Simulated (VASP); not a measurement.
# CaMg5 (P-6m2) in VASP: a series of runs

The runs below take CaMg5 through single point, with PBEsol.

Program: VASP 6.6.1. These are calculated values, not measurements. Logs are shortened: lines on timing, memory, paths and dates and some standing lists are left out, and cuts for length are marked.

**1. The cell of the first run**

Symmetry: P-6m2, No. 187, hexagonal system. The conventional cell has a = 3.300 Å, b = 3.300 Å, c = 16.460 Å, α = 90.00°, β = 90.00°, γ = 120.00°. Within 4.3 Å of Ca (site symmetry -6m2) lie 6 Ca at 3.30 Å and 6 Mg at 3.47 Å. Mg (site symmetry 3m) has 9 Mg at 3.27 to 3.30 Å and 3 Ca at 3.47 Å within 4.3 Å. Within 4.3 Å of Mg (site symmetry 3m) lie 12 Mg at 3.27 to 3.30 Å. Mg (site symmetry -6m2) has 12 Mg at 3.29 to 3.30 Å within 4.3 Å.

**2. Single point, PBEsol**

INCAR reads:

```
PREC = Accurate ; ENCUT = 520
EDIFF = 1E-6 ; ISMEAR = 1
SIGMA = 0.15 ; LREAL = False
LASPH = True ; NELM = 60
ALGO = Normal ; ISIF = 2
LWAVE = False ; LCHARG = False
GGA = PS ; NBANDS = 19
```

KPOINTS reads:

```
regular mesh
0
Gamma
  8 8 2
```

POSCAR reads:

```
CaMg5
1.0
    3.3004320000      0.0000000000      0.0000000000
   -1.6502160000      2.8582580000      0.0000000000
    0.0000000000      0.0000000000     16.4599980000
Ca Mg
1 5
Direct
    0.0000000000      0.0000000000      0.0000000000
    0.6666670000      0.3333330000      0.8240620000
    0.0000000000      0.0000000000      0.6627580000
    0.6666670000      0.3333330000      0.5000000000
    0.0000000000      0.0000000000      0.3372420000
    0.6666670000      0.3333330000      0.1759380000
```

Potentials or basis: VASP PAW PBE potentials, release 64 (Ca_sv, Mg).

Started as:

```console
cat potpaw_PBE.64/Ca_sv/POTCAR potpaw_PBE.64/Mg/POTCAR > POTCAR
mpirun -np 1 vasp_std > vasp.out
```

OUTCAR:

```text
PREC = Accurate
   ENCUT = 520
   EDIFF = 1E-6
   ISMEAR = 1
   LREAL = False
   LASPH = True
   NELM = 60
   ISIF = 2
   GGA = PS

 ion  position               nearest neighbor table
   1  0.000  0.000  0.000-
   2  0.667  0.333  0.824-   3 3.27   3 3.27   3 3.27
   3  0.000  0.000  0.663-   2 3.27   2 3.27   2 3.27   4 3.29   4 3.29   4 3.29
   4  0.667  0.333  0.500-   3 3.29   5 3.29   3 3.29   5 3.29   3 3.29   5 3.29
   5  0.000  0.000  0.337-   6 3.27   6 3.27   6 3.27   4 3.29   4 3.29   4 3.29
   6  0.667  0.333  0.176-   5 3.27   5 3.27   5 3.27

  LATTYP: Found a hexagonal cell.
 ALAT       =     3.3004320000
 C/A-ratio  =     4.9872253087

  Lattice vectors:

 A1 = (   3.3004320000,   0.0000000000,   0.0000000000)
 A2 = (  -1.6502160000,   2.8582580000,   0.0000000000)
 A3 = (   0.0000000000,   0.0000000000,  16.4599980000)

Analysis of symmetry for initial positions (statically):
=====================================================================
 Subroutine PRICEL returns:
 Original cell was already a primitive cell.

 Routine SETGRP: Setting up the symmetry group for a
 hexagonal supercell.

 Subroutine GETGRP returns: Found 12 space group operations
 (whereof 12 operations were pure point group operations)
 out of a pool of 24 trial point group operations.

The static configuration has the point symmetry D_3h.

Analysis of symmetry for dynamics (positions and initial velocities):
=====================================================================
 Subroutine PRICEL returns:
 Original cell was already a primitive cell.

 Routine SETGRP: Setting up the symmetry group for a
 hexagonal supercell.

 Subroutine GETGRP returns: Found 12 space group operations
 (whereof 12 operations were pure point group operations)
 out of a pool of 24 trial point group operations.

The dynamic configuration has the point symmetry D_3h.

 Subroutine INISYM returns: Found 12 space group operations
 (whereof 12 operations are pure point group operations),
 and found     1 'primitive' translations

----------------------------------------------------------------------------------------

                                     Primitive cell

  volume of cell :     155.2752

  direct lattice vectors                    reciprocal lattice vectors
     3.300432000  0.000000000  0.000000000     0.302990639  0.174931724  0.000000000
    -1.650216000  2.858258000  0.000000000     0.000000000  0.349863448  0.000000000
     0.000000000  0.000000000 16.459998000     0.000000000  0.000000000  0.060753349

  length of vectors
     3.300432000  3.300432039 16.459998000     0.349863452  0.349863448  0.060753349

  position of ions in fractional coordinates (direct lattice)
     0.000000000  0.000000000  0.000000000
     0.666667000  0.333333000  0.824062000
     0.000000000  0.000000000  0.662758000
     0.666667000  0.333333000  0.500000000
     0.000000000  0.000000000  0.337242000
     0.666667000  0.333333000  0.175938000

  ion indices of the primitive-cell ions
   primitive index   ion index
                 1           1
                 2           2
                 3           3
                 4           4
                 5           5
                 6           6

----------------------------------------------------------------------------------------

 KPOINTS: regular mesh

Automatic generation of k-mesh.
 Grid dimensions read from file:
 generate k-points for:    8    8    2

 Generating k-lattice:

  Cartesian coordinates                     Fractional coordinates (reciprocal lattice)
     0.037873830  0.021866466  0.000000000     0.125000000 -0.000000000  0.000000000
     0.000000000  0.043732931  0.000000000     0.000000000  0.125000000  0.000000000
     0.000000000  0.000000000  0.030376674     0.000000000  0.000000000  0.500000000

  Length of vectors
     0.043732932  0.043732931  0.030376674

  Shift w.r.t. Gamma in fractional coordinates (k-lattice)
     0.000000000  0.000000000  0.000000000

 Subroutine IBZKPT returns following result:
 ===========================================

 Found     20 irreducible k-points:

 Following reciprocal coordinates:
            Coordinates               Weight
  0.000000  0.000000  0.000000      1.000000
  0.125000  0.000000  0.000000      6.000000
  0.250000  0.000000  0.000000      6.000000
  0.375000 -0.000000  0.000000      6.000000
  0.500000  0.000000  0.000000      3.000000
  0.125000  0.125000  0.000000      6.000000
[... 12 lines left out ...]
  0.250000  0.250000  0.500000      6.000000
  0.375000  0.250000  0.500000      6.000000
   k-points           NKPTS =     20   k-points in BZ     NKDIM =     20   number of bands    NBANDS=     19
   number of dos      NEDOS =    301   number of ions     NIONS =      6
   total plane-waves  NPLWV =  98784
   dimension x,y,z NGX =    28 NGY =   28 NGZ =  126
   dimension x,y,z NGXF=    56 NGYF=   56 NGZF=  252
   ions per type =               1   5
   NGX,Y,Z   is equivalent  to a cutoff of  14.10, 14.10, 12.73 a.u.
   NGXF,Y,Z  is equivalent  to a cutoff of  28.21, 28.21, 25.45 a.u.
 SYSTEM =  unknown system
   PREC   = accura    normal or accurate (medium, high low for compatibility)
   ISTART =      0    job   : 0-new  1-cont  2-samecut
   ICHARG =      2    charge: 1-file 2-atom 10-const
   ISPIN  =      1    spin polarized calculation?
   LNONCOLLINEAR =      F non collinear calculations
   LSORBIT =      F    spin-orbit coupling
   LASPH  =      T    aspherical Exc in radial PAW
   ENCUT  =  520.0 eV  38.22 Ry    6.18 a.u.   6.14  6.14 30.60*2*pi/ulx,y,z
   NELM   =     60;   NELMIN=  2; NELMDL= -5     # of ELM steps
   EDIFF  = 0.1E-05   stopping-criterion for ELM
   LREAL  =      F    real-space projection
   EDIFFG = 0.1E-04   stopping-criterion for IOM
   NSW    =      0    number of steps for IOM
   IBRION =     -1    ionic relax: 0-MD 1-quasi-New 2-CG
   NFREE  =      0    steps in history (QN), initial steepest desc. (CG)
   ISIF   =      2    stress and relaxation
   ISYM   =      2    0-nonsym 1-usesym 2-fastsym
   POTIM  = 0.5000    time-step for ionic-motion
   TEBEG  =    0.0;   TEEND  =   0.0 temperature during run
   PSTRESS=    0.0 pullay stress
   NELECT =      20.0000    total number of electrons
   NUPDOWN=      -1.0000    fix difference up-down
   EMIN   =  10.00;   EMAX   =-10.00  energy-range for DOS
   EFERMI =   0.00;   METHOD = LEGACY
   ISMEAR =     1;   SIGMA  =   0.15  broadening in eV -4-tet -1-fermi 0-gaus
   EFERMI_NEDOS =   21; number of points for ismear=-14 and -15
   IALGO  =     38    algorithm
   IMIX   =      4    mixing-type and parameters
     AMIX     =   0.40;   BMIX     =  1.00
     AMIX_MAG =   1.60;   BMIX_MAG =  1.00
  volume/ion in A,a.u.               =      25.88       174.64
  Fermi-wavevector in a.u.,A,eV,Ry     =   0.826769  1.562367  9.300220  0.683547
  Thomas-Fermi vector in A             =   1.938858
   LORBIT       =      0    0 simple, 1 ext, 2 COOP (PROOUT), +10 PAW based schemes
   GGA     = PS    functional components
   LHFCALC =     F    Hartree Fock is set to
   AEXX    =    0.0000 exact exchange contribution
   IVDW    =     0    specifies the selected vdW correction
   LEPSILON=     F    determine dielectric tensor
   LRPA    =     F    only Hartree local field effects (RPA)
 non-spin polarized calculation
 Methfessel and Paxton  Order N= 1 SIGMA  =   0.15
  energy-cutoff  :      520.00
  volume of cell :      155.28
 maximum number of plane-waves:      4208
 NGX is ok and might be reduce to    28
   NGX = 13   NGY = 13   NGZ = 61

 number of electron      19.9999999 magnetization

 Free energy of the ion-electron system (eV)
  ---------------------------------------------------
  ext. energy  EPLUGINS =         0.00000000
  ---------------------------------------------------
  free energy    TOTEN  =       -10.36682448 eV

  energy without entropy =      -10.35824276  energy(sigma->0) =      -10.36396391

 E-fermi :   2.2667     XC(G=0):  -8.3991

 val. band max:        2.2636139464   @ k =   0.3750   0.2500   0.0000
 cond. band min:       2.2895922188   @ k =   0.5000   0.0000   0.5000
 fundamental gap:      0.0259782724
 Fermi energy:         2.2666801204

 k-point     1 :       0.0000    0.0000    0.0000
  band No.  band energies     occupation
      1     -38.7764      2.00000
      2     -19.8459      2.00000
      3     -19.6396      2.00000
      4     -19.6396      2.00000
      5      -4.0238      2.00000
      6      -3.5099      2.00000
[... 11 lines left out ...]
     18       7.1091      0.00000
     19       9.5118      0.00000

 k-point     2 :       0.1250    0.0000    0.0000
  band No.  band energies     occupation
      1     -38.7645      2.00000
      2     -19.8318      2.00000
      3     -19.7267      2.00000
      4     -19.6587      2.00000
      5      -3.7348      2.00000
      6      -3.2265      2.00000
[... 11 lines left out ...]
     18       7.1069      0.00000
     19       9.4395      0.00000

 k-point     3 :       0.2500    0.0000    0.0000
  band No.  band energies     occupation
      1     -38.7355      2.00000
      2     -19.9315      2.00000
      3     -19.7977      2.00000
      4     -19.7045      2.00000
      5      -2.8743      2.00000
      6      -2.3819      2.00000
[... 11 lines left out ...]
     18       6.6723      0.00000
     19       6.9522      0.00000

 k-point     4 :       0.3750   -0.0000    0.0000
  band No.  band energies     occupation
      1     -38.7063      2.00000
      2     -20.1295      2.00000
      3     -19.7634      2.00000
      4     -19.7497      2.00000
      5      -1.4595      2.00000
      6      -0.9947      2.00000
[... 319 lines left out ...]
     18       5.3775      0.00000
     19       6.0723      0.00000

 k-point    19 :       0.2500    0.2500    0.5000
  band No.  band energies     occupation
      1     -38.6942      2.00000
      2     -20.1025      2.00000
      3     -19.8824      2.00000
      4     -19.7492      2.00000
      5      -0.6060      2.00000
      6      -0.2352      2.00000
[... 11 lines left out ...]
     18       5.0013     -0.00000
     19       5.5630      0.00000

 k-point    20 :       0.3750    0.2500    0.5000
  band No.  band energies     occupation
      1     -38.6856      2.00000
      2     -20.1060      2.00000
      3     -19.9511      2.00000
      4     -19.7392      2.00000
      5       1.2800      2.00000
      6       1.3299      2.00000
[... 11 lines left out ...]
     18       4.7329     -0.00000
     19       5.0305     -0.00000

------------------------ aborting loop because EDIFF is reached ----------------------------------------

  FORCE on cell =-STRESS in cart. coord.  units (eV):
  Direction    XX          YY          ZZ          XY          YZ          ZX
  --------------------------------------------------------------------------------------
  -------------------------------------------------------------------------------------
  Total        0.3379131      0.3379131     -3.0174224      0.0000000      0.0000000      0.0000000
  in kB        3.4866923      3.4866924    -31.1347009      0.0000000      0.0000000      0.0000000
  external PRESSURE =      -8.0537720 kB  Pullay stress =       0.0000000 kB

 VOLUME and BASIS-vectors are now :
 -----------------------------------------------------------------------------
  energy-cutoff  :      520.00
  volume of cell :      155.28
      direct lattice vectors                 reciprocal lattice vectors
     3.300432000  0.000000000  0.000000000     0.302990639  0.174931724  0.000000000
    -1.650216000  2.858258000  0.000000000     0.000000000  0.349863448  0.000000000
     0.000000000  0.000000000 16.459998000     0.000000000  0.000000000  0.060753349

 POSITION                                       TOTAL-FORCE (eV/Angst)
 -----------------------------------------------------------------------------------
      0.00000      0.00000      0.00000        -0.000000     -0.000000      0.000000
      1.65022      0.95275     13.56406        -0.000000     -0.000000     -0.142063
      0.00000      0.00000     10.90900        -0.000000      0.000000     -0.002025
      1.65022      0.95275      8.23000         0.000000     -0.000000      0.000000
      0.00000      0.00000      5.55100        -0.000000      0.000000      0.002025
      1.65022      0.95275      2.89594        -0.000000     -0.000000      0.142063
 -----------------------------------------------------------------------------------
    total drift:                                0.000037     -0.000021      0.000000

  FREE ENERGIE OF THE ION-ELECTRON SYSTEM (eV)
  ---------------------------------------------------
  free  energy   TOTEN  =       -10.3668244824 eV

  energy  without entropy=      -10.3582427552  energy(sigma->0) =      -10.36396391
```

It took 2.4 min on 1 thread of Intel Xeon Platinum 8175M at 2.50GHz (Skylake/Cascade Lake), shared host; peak memory 0.32 GiB.

Results:

* Free energy: -10.3668 eV
* Pressure: -0.8 GPa
* Largest force: 0.142 eV/Å
* Band gap on the k mesh: zero (bands 10 and 11 overlap by 1.93 eV)

Forces on the atoms (eV/Å):
```
Ca   0.000  0.000  0.000
Mg   0.000  0.000 -0.142
Mg   0.000  0.000 -0.002
Mg   0.000  0.000  0.000
Mg   0.000  0.000  0.002
Mg   0.000  0.000  0.142
```

Stress tensor (GPa, compression positive):
```
 0.35  0.00  0.00
 0.00  0.35  0.00
 0.00  0.00 -3.11
```

Levels at points of the mesh, in eV from the Fermi level:
```csv
k point,band 6,band 7,band 8,band 9,band 10,band 11,band 12,band 13,band 14,band 15
"(0.00, 0.00, 0.00)",-5.78,-5.30,-3.93,-3.57,-1.21,-1.20,1.28,2.74,3.03,3.03
"(0.50, 0.00, 0.00)",-1.75,-1.48,-1.28,-1.16,-0.60,-0.40,0.02,0.58,0.98,1.74
"(0.00, 0.00, 0.50)",-5.90,-5.00,-4.51,-2.60,-2.51,-0.12,0.73,2.88,3.03,3.03
"(0.50, 0.00, 0.50)",-1.75,-1.54,-1.38,-0.90,-0.69,-0.46,0.02,0.68,0.79,1.92
```

Caveat: the PAW data sets were made with another functional, which shifts forces and pressure a little.

(Part 1 of 2 ends here.)
